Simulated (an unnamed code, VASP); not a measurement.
# LaF3 in two plane-wave programs

One calculation is typed for both programs; each brings its own data sets and cutoff. How far apart do they land?

Program: the unnamed code. Level of theory: plane waves, with VASP 6.6.1 beside it; single point at LDA. Results are calculated unless marked as measured.

## (1) Set-up

The structure is tetragonal, space group I4/mmm (No. 139). Conventional cell: a = 3.769 Å, b = 3.769 Å, c = 6.576 Å, α = 90.00°, β = 90.00°, γ = 90.00°. Nearest to La lie 12 F at 2.50 to 2.67 Å. Nearest to F lie 8 F at 2.50 Å and 4 La at 2.67 Å. F has 4 La at 2.50 Å and 4 F at 2.50 Å nearest. Farther neighbours and most contacts between anions are not listed.

Coordinates:

```xyz
4
Lattice="-1.8845 1.8845 3.2880 1.8845 -1.8845 3.2880 1.8845 1.8845 -3.2880" Properties=species:S:1:pos:R:3 pbc="T T T"
La    0.0000    0.0000    0.0000
F     0.0000    0.0000    3.2880
F     0.0000    1.8845    1.6440
F     1.8845    0.0000    1.6440
```

## (2) VASP: single point, LDA

A single point gives forces, pressure and levels at one fixed geometry, so differences don't come from the geometry; what else differs is listed under the comparison.

Lines of VASP's logs that name or quote its potential files are left out.

File INCAR:

```
SYSTEM = LaF3
PREC = Accurate
ENCUT = 520
EDIFF = 1E-07
NELM = 100
ISMEAR = 0
SIGMA = 0.01
LREAL = .FALSE.
ALGO = Normal
GGA = CA
NBANDS = 22
LASPH = .TRUE.
LORBIT = 11
LWAVE = .FALSE.
LCHARG = .FALSE.
KPAR = 2
```

File POSCAR:

```
LaF3
1.0
   -1.8845000000      1.8845000000      3.2880000000
    1.8845000000     -1.8845000000      3.2880000000
    1.8845000000      1.8845000000     -3.2880000000
La F
1 3
Direct
    0.0000000000      0.0000000000      0.0000000000
    0.5000000000      0.5000000000      0.0000000000
    0.7500000000      0.2500000000      0.5000000000
    0.2500000000      0.7500000000      0.5000000000
```

File KPOINTS:

```
Automatic mesh
0
Gamma
7 7 7
0 0 0
```

Potentials, in the order of the species: La and F (PBE family, release 64).

Started as:

```sh
$ mpirun -np 2 vasp_std
```

Numbers of over 12 decimals in the logs are rounded to 6 here.

What it wrote:

```text
[banner, memory and clock lines left out]
running    2 mpi-ranks, on    1 nodes
 distrk:  each k-point on    1 cores,    2 groups
 distr:  one band on    1 cores,    1 groups

 POSCAR found type information on POSCAR LaF
 POSCAR found :  2 types and       4 ions
|                                                                             |
|               ----> ADVICE to this user running VASP <----                  |
|                                                                             |
|     You enforced a specific xc type in the INCAR file but a different       |
|     [... a line on the potential file left out ...]
|     I HOPE YOU KNOW WHAT YOU ARE DOING!                                     |
|                                                                             |

 LDA part: xc-table for (Slater(with rela. corr.)+CA(PZ))
 , standard interpolation
 POSCAR, INCAR and KPOINTS ok, starting setup
 FFT: planning ... GRIDC
 FFT: planning ... GRID_SOFT
 FFT: planning ... GRID
 WAVECAR not read
 entering main loop
       N       E                     dE             d eps       ncg     rms          rms(c)
DAV:   1     0.311626963715E+03    0.31163E+03   -0.14846E+04  2064   0.240E+03
DAV:   2     0.371713244591E+02   -0.27446E+03   -0.22762E+03  1982   0.371E+02
DAV:   3    -0.279805636950E+02   -0.65152E+02   -0.61128E+02  2570   0.174E+02
DAV:   4    -0.306222032358E+02   -0.26416E+01   -0.26381E+01  2640   0.402E+01
DAV:   5    -0.307559582872E+02   -0.13376E+00   -0.13368E+00  2730   0.733E+00    0.766E+00
DAV:   6    -0.293031848004E+02    0.14528E+01   -0.90502E+00  2828   0.204E+01    0.346E+00
DAV:   7    -0.292759938998E+02    0.27191E-01   -0.31424E-01  2546   0.459E+00    0.181E+00
DAV:   8    -0.292573312121E+02    0.18663E-01   -0.49340E-02  2750   0.190E+00    0.221E-01
DAV:   9    -0.292573935718E+02   -0.62360E-04   -0.44461E-03  2974   0.463E-01    0.607E-02
DAV:  10    -0.292574123889E+02   -0.18817E-04   -0.26578E-04  2890   0.162E-01    0.268E-02
DAV:  11    -0.292574135622E+02   -0.11732E-05   -0.58638E-05  2300   0.644E-02    0.109E-02
DAV:  12    -0.292574122580E+02    0.13041E-05   -0.28155E-05  2936   0.435E-02    0.411E-03
DAV:  13    -0.292574118418E+02    0.41626E-06   -0.53313E-06  2848   0.227E-02    0.236E-03
DAV:  14    -0.292574117476E+02    0.94141E-07   -0.80568E-07  2392   0.817E-03
   1 F= -.29257412E+02 E0= -.29257412E+02  d E =-.212742E-13
```

Hardware: 2 MPI ranks of AMD EPYC 7R43 (Zen 3), shared host.

OUTCAR, selected parts (step 2):

```text
ion  position               nearest neighbor table
   1  0.000  0.000  0.000-   3 2.50   4 2.50   3 2.50   4 2.50   3 2.50   4 2.50   3 2.50   4 2.50
                             2 2.67   2 2.67   2 2.67   2 2.67
   2  0.500  0.500  0.000-   1 2.67   1 2.67   1 2.67   1 2.67
   3  0.750  0.250  0.500-   1 2.50   1 2.50   1 2.50   1 2.50
   4  0.250  0.750  0.500-   1 2.50   1 2.50   1 2.50   1 2.50

  LATTYP: Found a body centered tetragonal cell.
 ALAT       =     3.7690000000
 C/A-ratio  =     1.7447598833

 Subroutine GETGRP returns: Found 16 space group operations
 (whereof 16 operations were pure point group operations)

The static configuration has the point symmetry D_4h.

 Found     40 irreducible k-points:

   k-points           NKPTS =     40   k-points in BZ     NKDIM =     40   number of bands    NBANDS=     22

   dimension x,y,z NGX =    32 NGY =   32 NGZ =   32
   dimension x,y,z NGXF=    64 NGYF=   64 NGZF=   64

   ENCUT  =  520.0 eV  38.22 Ry    6.18 a.u.   7.87  7.87  7.87*2*pi/ulx,y,z

   NELECT =      32.0000    total number of electrons

 k-points in reciprocal lattice and weights: Automatic mesh
   0.00000000  0.00000000  0.00000000       0.003
   0.14285714 -0.00000000  0.00000000       0.023
   0.28571429  0.00000000  0.00000000       0.023
   0.42857143  0.00000000 -0.00000000       0.023
   0.14285714  0.14285714  0.00000000       0.023
   0.28571429  0.14285714 -0.00000000       0.047
   0.42857143  0.14285714  0.00000000       0.047
  -0.42857143  0.14285714  0.00000000       0.047
  -0.28571429  0.14285714  0.00000000       0.047
[...]
-0.42857143  0.42857143  0.42857143       0.012
  -0.42857143 -0.42857143  0.42857143       0.006

 average (electrostatic) potential at core
       1 -95.8463       2 -71.0433       3 -72.0617       4 -72.0617

 E-fermi :   4.5327

 k-point     1 :       0.0000    0.0000    0.0000
  band No.  band energies     occupation
    ...
     12       2.1886      2.00000
     13       2.1886      2.00000
     14       4.1951      2.00000
     15       4.1951      2.00000
     16       4.4875      2.00000
     17      10.3447      0.00000
     18      10.3891      0.00000
     19      10.4126      0.00000
     20      10.4126      0.00000
     21      10.4659      0.00000
    ...

 k-point     2 :       0.1429   -0.0000    0.0000
  band No.  band energies     occupation
    ...
     12       2.0836      2.00000
     13       2.3735      2.00000
     14       3.8367      2.00000
     15       4.0875      2.00000
     16       4.4205      2.00000
     17      10.2330      0.00000
     18      10.3271      0.00000
     19      10.3920      0.00000
     20      10.4098      0.00000
     21      10.4327      0.00000
    ...

 k-point     3 :       0.2857    0.0000    0.0000
  band No.  band energies     occupation
    ...
     12       2.1955      2.00000
     13       2.4891      2.00000
     14       3.5060      2.00000
     15       3.7761      2.00000
     16       4.3679      2.00000
     17      10.1042      0.00000
     18      10.2872      0.00000
     19      10.3503      0.00000
     20      10.3879      0.00000
     21      10.4008      0.00000
    ...

  Total       -0.4244951     -0.4244951     -0.5543586      0.0000000      0.0000000      0.0000000
  in kB      -14.5612691    -14.5612691    -19.0159180      0.0000000      0.0000000      0.0000000
  external PRESSURE =     -16.0461521 kB  Pullay stress =       0.0000000 kB

  energy-cutoff  :      520.00
  volume of cell :       46.71
      direct lattice vectors                 reciprocal lattice vectors
    -1.884500000  1.884500000  3.288000000     0.000000000  0.265322367  0.152068127
     1.884500000 -1.884500000  3.288000000     0.265322367  0.000000000  0.152068127
     1.884500000  1.884500000 -3.288000000     0.265322367  0.265322367  0.000000000

 POSITION                                       TOTAL-FORCE (eV/Angst)
 -----------------------------------------------------------------------------------
      0.00000      0.00000      0.00000        -0.000000      0.000000      0.000000
      0.00000      0.00000      3.28800        -0.000000      0.000000      0.000000
      0.00000      1.88450      1.64400        -0.000000      0.000000     -0.000000
      1.88450      0.00000      1.64400         0.000000     -0.000000      0.000000
 -----------------------------------------------------------------------------------
    total drift:                               -0.000000     -0.000000      0.000000

  FREE ENERGIE OF THE ION-ELECTRON SYSTEM (eV)
  ---------------------------------------------------
  free  energy   TOTEN  =       -29.2574117476 eV

  energy  without entropy=      -29.2574117476  energy(sigma->0) =      -29.25741175

 total charge
# of ion       s       p       d       f       tot
--------------------------------------------------
    1        2.027   5.699   0.457   0.193   8.376
    2        1.728   4.344   0.000   0.000   6.072
    3        1.731   4.363   0.000   0.000   6.094
    4        1.731   4.363   0.000   0.000   6.094
--------------------------------------------------
tot          7.218  18.769   0.457   0.193  26.637

[... 3 further parts left out ...]
```

The PAW data sets were made with PBE, though LDA sets exist; this is a small mismatch.

## (3) the unnamed code: single point, LDA

The unnamed code runs on its default PAW (the set named soft_2) files.

The same cell, functional (in two slightly different forms), mesh and smearing now go to the unnamed code, which takes its cutoff from its data sets.

File input.yaml:

```yaml
crystal:
  lattice:
    - [-1.8845, 1.8845, 3.288]
    - [1.8845, -1.8845, 3.288]
    - [1.8845, 1.8845, -3.288]
  atoms:
    - { symbol: La, position: [0.0, 0.0, 0.0] }
    - { symbol: F, position: [0.5, 0.5, 0.0] }
    - { symbol: F, position: [0.75, 0.25, 0.5] }
    - { symbol: F, position: [0.25, 0.75, 0.5] }
hamiltonian:
  xc: lda
  pseudopotentials: { kind: paw }
kpoints:
  mp_grid: { grid: [7, 7, 7] }
scf:
  occupations: { method: gaussian, width: 0.01 }
  n_extra_bands: 5
output:
  forces: true
  stress: true
  eigenvalues: true
  write_density: true
  write_potential: true
  elf: true
  volumetric_format: npy
```

Started as:

```sh
$ dft run input.yaml --threads 2 --pin off --max-ram 4608MiB --backend cpu --events-out ev --progress --plain --runs-dir out
```

What it wrote:

```text
scf.n_extra_bands = 5 over 16 filled bands (N_el = 32.0): the run solves 21 bands
Engine: dft, aarch64-unknown-linux-gnu
Pseudopotentials: kind: paw
Pseudopotential: La, paw, valence charge 11, recommended cutoff 420 eV (normal), La.paw
Pseudopotential: F, paw, valence charge 7, recommended cutoff 420 eV (normal), F.paw
Functional definition: SPW92
  exchange = slater_x
  correlation = pw_c
Crystal: 4 atoms, lattice volume = 46.707 Å³
Basis set: ecut = 420 eV, 903 PW (Γ)
Bands: 21, of which v1, the nominal top of the filled ones, is band 16 counted from 1 (15 counted from 0)
Symmetry: 16 space group operations
Space group: I4/mmm (ITA 139), of the structure as read, at distance tolerance 3.6e-5 Å
k-points: 40 of 343
Non-local potential: La, projectors of the file, l = 0: 3, l = 1: 2, l = 2: 2, l = 3: 3
Non-local potential: F, projectors of the file, l = 0: 2, l = 1: 2, l = 2: 1
PAW form: soft (Blöchl's): semilocal exchange-correlation on the pseudo side does not see the compensation charge
PAW frozen core: La, regenerated for the run's functional, and the local potential with it (the file was generated under x = pbe(κ = 0.804, μ = 0.219515), c = pbe(β = 0.066725))
PAW frozen core: F, regenerated for the run's functional, and the local potential with it (the file was generated under x = pbe(κ = 0.804, μ = 0.219515), c = pbe(β = 0.066725))
PAW one-centre angular grid: La, 590 points (default); XC on 64 Gauss nodes
PAW one-centre angular grid: F, 110 points (default); XC on 64 Gauss nodes
Initial density: superposition of atomic densities (neutral atoms: chi_scale 0, normalization atom), corrected by the library's trained network
Initial wavefunctions: pseudopotential atomic-orbital guess
Functional: x = slater, c = lda
SCF iter   1: F=—  HF=-8465.542396 eV  |F-HF|=—  |Δ(HF+E_count)|=         —  Δρ=2.45e-2  dr2=2.03e-1  ethr=1.77e-3  ⟨swp⟩=4.5  Hψ=3573  notcnv=0
preconditioner: auto → none  [insulator: Δε(μ)=4.917 eV  Ē_g=14.453 eV  σ=0.010 eV  W_gap=1.00  n_scr=14 (ndim 8)  ℏωp=30.7 eV  f_vac=0.000  D(μ)=0.00/eV (n_scr^D=0)  ε∞_Penn≈5.5]
SCF iter   2: F=—  HF=-8465.509861 eV  |F-HF|=—  |Δ(HF+E_count)|=   3.25e-2  Δρ=1.59e-2  dr2=7.25e-2  ethr=6.35e-4  ⟨swp⟩=2.0  Hψ=1919  notcnv=0  defer=21
SCF iter   3: F=—  HF=-8465.487877 eV  |F-HF|=—  |Δ(HF+E_count)|=   2.20e-2  Δρ=2.13e-3  dr2=9.01e-4  ethr=2.26e-4  ⟨swp⟩=2.1  Hψ=1562  notcnv=0  defer=21
SCF iter   4: F=—  HF=-8465.487525 eV  |F-HF|=—  |Δ(HF+E_count)|=   3.52e-4  Δρ=6.68e-4  dr2=1.31e-4  ethr=2.82e-6  ⟨swp⟩=2.5  Hψ=1646  notcnv=0  defer=21
SCF iter   5: F=—  HF=-8465.487496 eV  |F-HF|=—  |Δ(HF+E_count)|=   2.90e-5  Δρ=2.61e-4  dr2=1.88e-5  ethr=4.09e-7  ⟨swp⟩=2.0  Hψ=1370  notcnv=0  defer=21
SCF iter   6: F=—  HF=-8465.487491 eV  |F-HF|=—  |Δ(HF+E_count)|=   5.15e-6  Δρ=4.95e-5  dr2=2.84e-7  ethr=5.86e-8  ⟨swp⟩=2.0  Hψ=1368  notcnv=0  defer=20
SCF iter   7: F=-8465.487491 eV  HF=-8465.487491 eV  |F-HF|=1.20e-9  |Δ(HF+E_count)|=   5.26e-8  Δρ=1.97e-5  dr2=5.00e-8  ethr=3.13e-10  ⟨swp⟩=10.3  Hψ=6001  notcnv=0
SCF 1 converged in 7 iterations: F = -8465.487491 eV  dr2 = 5.00e-8
  greatest PAW one-centre occupation: 0.975 electrons in one spin orbital (limit 2), on the La atom at site 0 (counted from 0), in its partial waves of l = 0
SCF converged after 7 iterations
Free energy (F): -8465.487491 eV
Harris-Foulkes:  -8465.487491 eV  (|F-HF|=1.20e-9)
Internal energy: -8465.487491 eV  (E = F + TS)
E sigma→0 (E₀):  -8465.487491 eV
Fermi energy:    11.275782 eV
--- Per-component energies (eV) ---
  E_band       = -16.225249
  E_kinetic    = 809.702939
  E_local      = -1608.235101  (includes V_loc(G=0)·N_el)
  E_nonlocal   = 326.751957
  E_hartree    = 588.786325
  E_xc         = -374.397568
  E_vxc        = -452.983436  (∫ρ·V_xc dr)
  E_paw        = -5806.890485  (= ΣΔE_a)
  E_vpaw       = -269.042200  (= ΣTr[D̂ρ^β])
  E_aug_tail   = 0.006066  (compensation charges beyond the density's cutoff)
  E_ewald      = -2401.874096
  E_core_change = 0.662471  (= ΣΔE_core)
  E_smearing   = -0.000000  (= −TS)
  E_closure    = 0.000000  (closes the sum)
  Σ components = -8465.487491   (vs F -8465.487491, Δ=0.00e0)
--- Forces (eV/Å), atoms counted from 1 ---
  atom   1  La    -0.00000000     0.00000000     0.00000000
  atom   2  F     -0.00000000     0.00000000     0.00000000
  atom   3  F      0.00000000    -0.00000000     0.00000000
  atom   4  F      0.00000000    -0.00000000     0.00000000
  max |Σ_I F_I| component: 9.54e-18 eV/Å
--- Stress (GPa, compression-positive) ---
       -1.272798       0.000000      -0.000000
        0.000000      -1.272798      -0.000000
        0.000000       0.000000      -1.726148
  P = ⅓ Tr σ = -1.4239 GPa (-14.239 kbar)
--- Band table (eV; the first three rows and the last of 40) ---
  k-point 0: bands = [... 12 lower, 6.2972, 8.2982, 8.2982, 8.5907, 14.3083, 14.3530, 14.3750, 14.3750, ... 1 higher]
  k-point 1: bands = [... 12 lower, 6.6070, 7.6987, 8.2441, 8.4701, 14.1854, 14.2944, 14.3018, 14.3639, ... 1 higher]
  k-point 2: bands = [... 12 lower, 6.9782, 7.1726, 8.1006, 8.3753, 14.0363, 14.1852, 14.2958, 14.3354, ... 1 higher]
  k-point 39: bands = [... 12 lower, 6.8725, 7.6083, 7.7045, 7.8682, 14.1063, 14.1422, 14.2258, 14.3913, ... 1 higher]
```

Run time: 3.2 s. Hardware: 2 threads of Arm Neoverse N1, shared host; peak memory 0.32 GiB; 5.7 s of CPU time.

The run ends at a pressure of -1.42 GPa.

## (4) Comparison

Known differences besides the PAW data sets themselves: the two LDA forms differ slightly; the cutoff is 420 eV in the unnamed code and 520 eV in VASP; the unnamed code makes its cores anew for this functional, VASP keeps those of its PBE data sets. Total energies have different zeros and are not compared.

Compared:

```
              quantity  unnamed  VASP  difference
        pressure (GPa)   -1.42  -1.60       +0.18
gap on the k mesh (eV)   5.370  5.495      -0.125
```

The unnamed code's pressure holds a Pulay correction of 1.08 GPa; VASP's holds none.

## (5) What moves the difference

The difference is large enough to ask for its cause, so further runs change the set-up of one program at a time, as the table lists.

```
                                                           run  difference in gap on the k mesh (eV)
                                                      as above                                 -0.12
cores kept as stored, as VASP does, whose cores stay as stored                                -0.034
                            unnamed's all-electron LAPW method                                -0.083
                     unnamed's larger PAW set (cutoff 1300 eV)                                -0.092
```

Wall times of the further runs, in the table's order: the unnamed code 2.4 s, the unnamed code 22 s and the unnamed code 15 s, on 2 threads of Arm Neoverse N1, shared host.

## (6) Outcome

| Item | Value |
| --- | --- |
| difference in gap on the k mesh (single point, LDA) | -0.12 eV |

In words: The difference in gap on the k mesh is -0.12 eV (single point, LDA), beyond the 0.08 eV picked in this series as the mark of a large difference. For single point, LDA: with cores kept as stored, as VASP does, whose cores stay as stored the difference in gap on the k mesh shrinks in size, from -0.12 to -0.034 eV. The all-electron run, which needs no data set, lies 0.083 eV from VASP and 0.042 eV from the unnamed code's PAW result, so it sides with the unnamed code. 1 further run on this material is not shown. How closely two codes agree says nothing of how well the functional describes the real material.

[Lines on the potential files, build, host, timing and source positions are cut from VASP's logs without a mark.]

[Logs are printed without paths, hosts, clocks, repeated set-up lines and the standing remarks that a program may print on its own settings, such as how far it seeks lower states.]

[Hosts, paths, dates, database ids (printed as entryN), source tags and the programs' standing remarks are cut or masked in the printed files.]
